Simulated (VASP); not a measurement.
The system is InAg.

```
In Ag
1.0
     3.46479    0.00000    0.00000
     0.00000    3.46479    0.00000
     0.00000    0.00000    3.46479
In Ag
1 1
Direct
  0.50000 0.50000 0.50000
  0.00000 0.00000 0.00000
```

The cell comes from a database or a generator and needn't be the stable form of this composition.

* Program: VASP 6.6.1
* Task: relaxation of cell and atoms
* Functional: PBE
* Potentials or basis: VASP PAW PBE potentials, release 64 (In_d, Ag)
* Cutoff: 600 eV
* k mesh: 12 × 12 × 12
* Occupations: gaussian, width 0.1 eV
* Spin: no spin polarisation

At the start: pressure 2.5 GPa; volume 20.80 Å³/atom.

Problem. Where does the relaxation end?

Solution. Over 12 steps the energy falls by 6.4 meV/atom and the volume is 21.65 Å³/atom (+4.1 %); space group Pm-3m (No. 221, to 0.05 Å).

Step by step:
```
step  energy change (eV)  largest force (eV/Å)  pressure (GPa)  volume (Å³)
   1              0.0000                0.0000            2.48        41.59
   2             -0.0127                0.0000           -0.28        43.57
   3             -0.0129                0.0000           -0.05        43.33
   4             -0.0129                0.0000            0.06        43.30
   5             -0.0129                0.0000            0.04        43.30
   6             -0.0129                0.0000            0.04        43.30
   7             -0.0129                0.0000            0.04        43.30
   8             -0.0129                0.0000            0.04        43.30
   9             -0.0129                0.0000            0.04        43.30
  10             -0.0129                0.0000            0.04        43.30
  11             -0.0129                0.0000            0.05        43.31
  12             -0.0129                0.0000            0.03        43.31
```

Final structure:
```yaml
crystal:
  lattice:
    - [3.51176, 0.00000, 0.00000]
    - [0.00000, 3.51176, 0.00000]
    - [0.00000, 0.00000, 3.51176]
  atoms:
    - { symbol: In, position: [0.50000, 0.50000, 0.50000] }
    - { symbol: Ag, position: [0.00000, 0.00000, 0.00000] }
```

Run time: the PBE cell relaxation behind this (2 atoms in its input) took 80 s (wall time) on one MPI rank of Intel Xeon 6975P-C (Granite Rapids). Launch command: `mpirun -np 1 vasp_std > vasp.out`. The host was shared with other jobs.
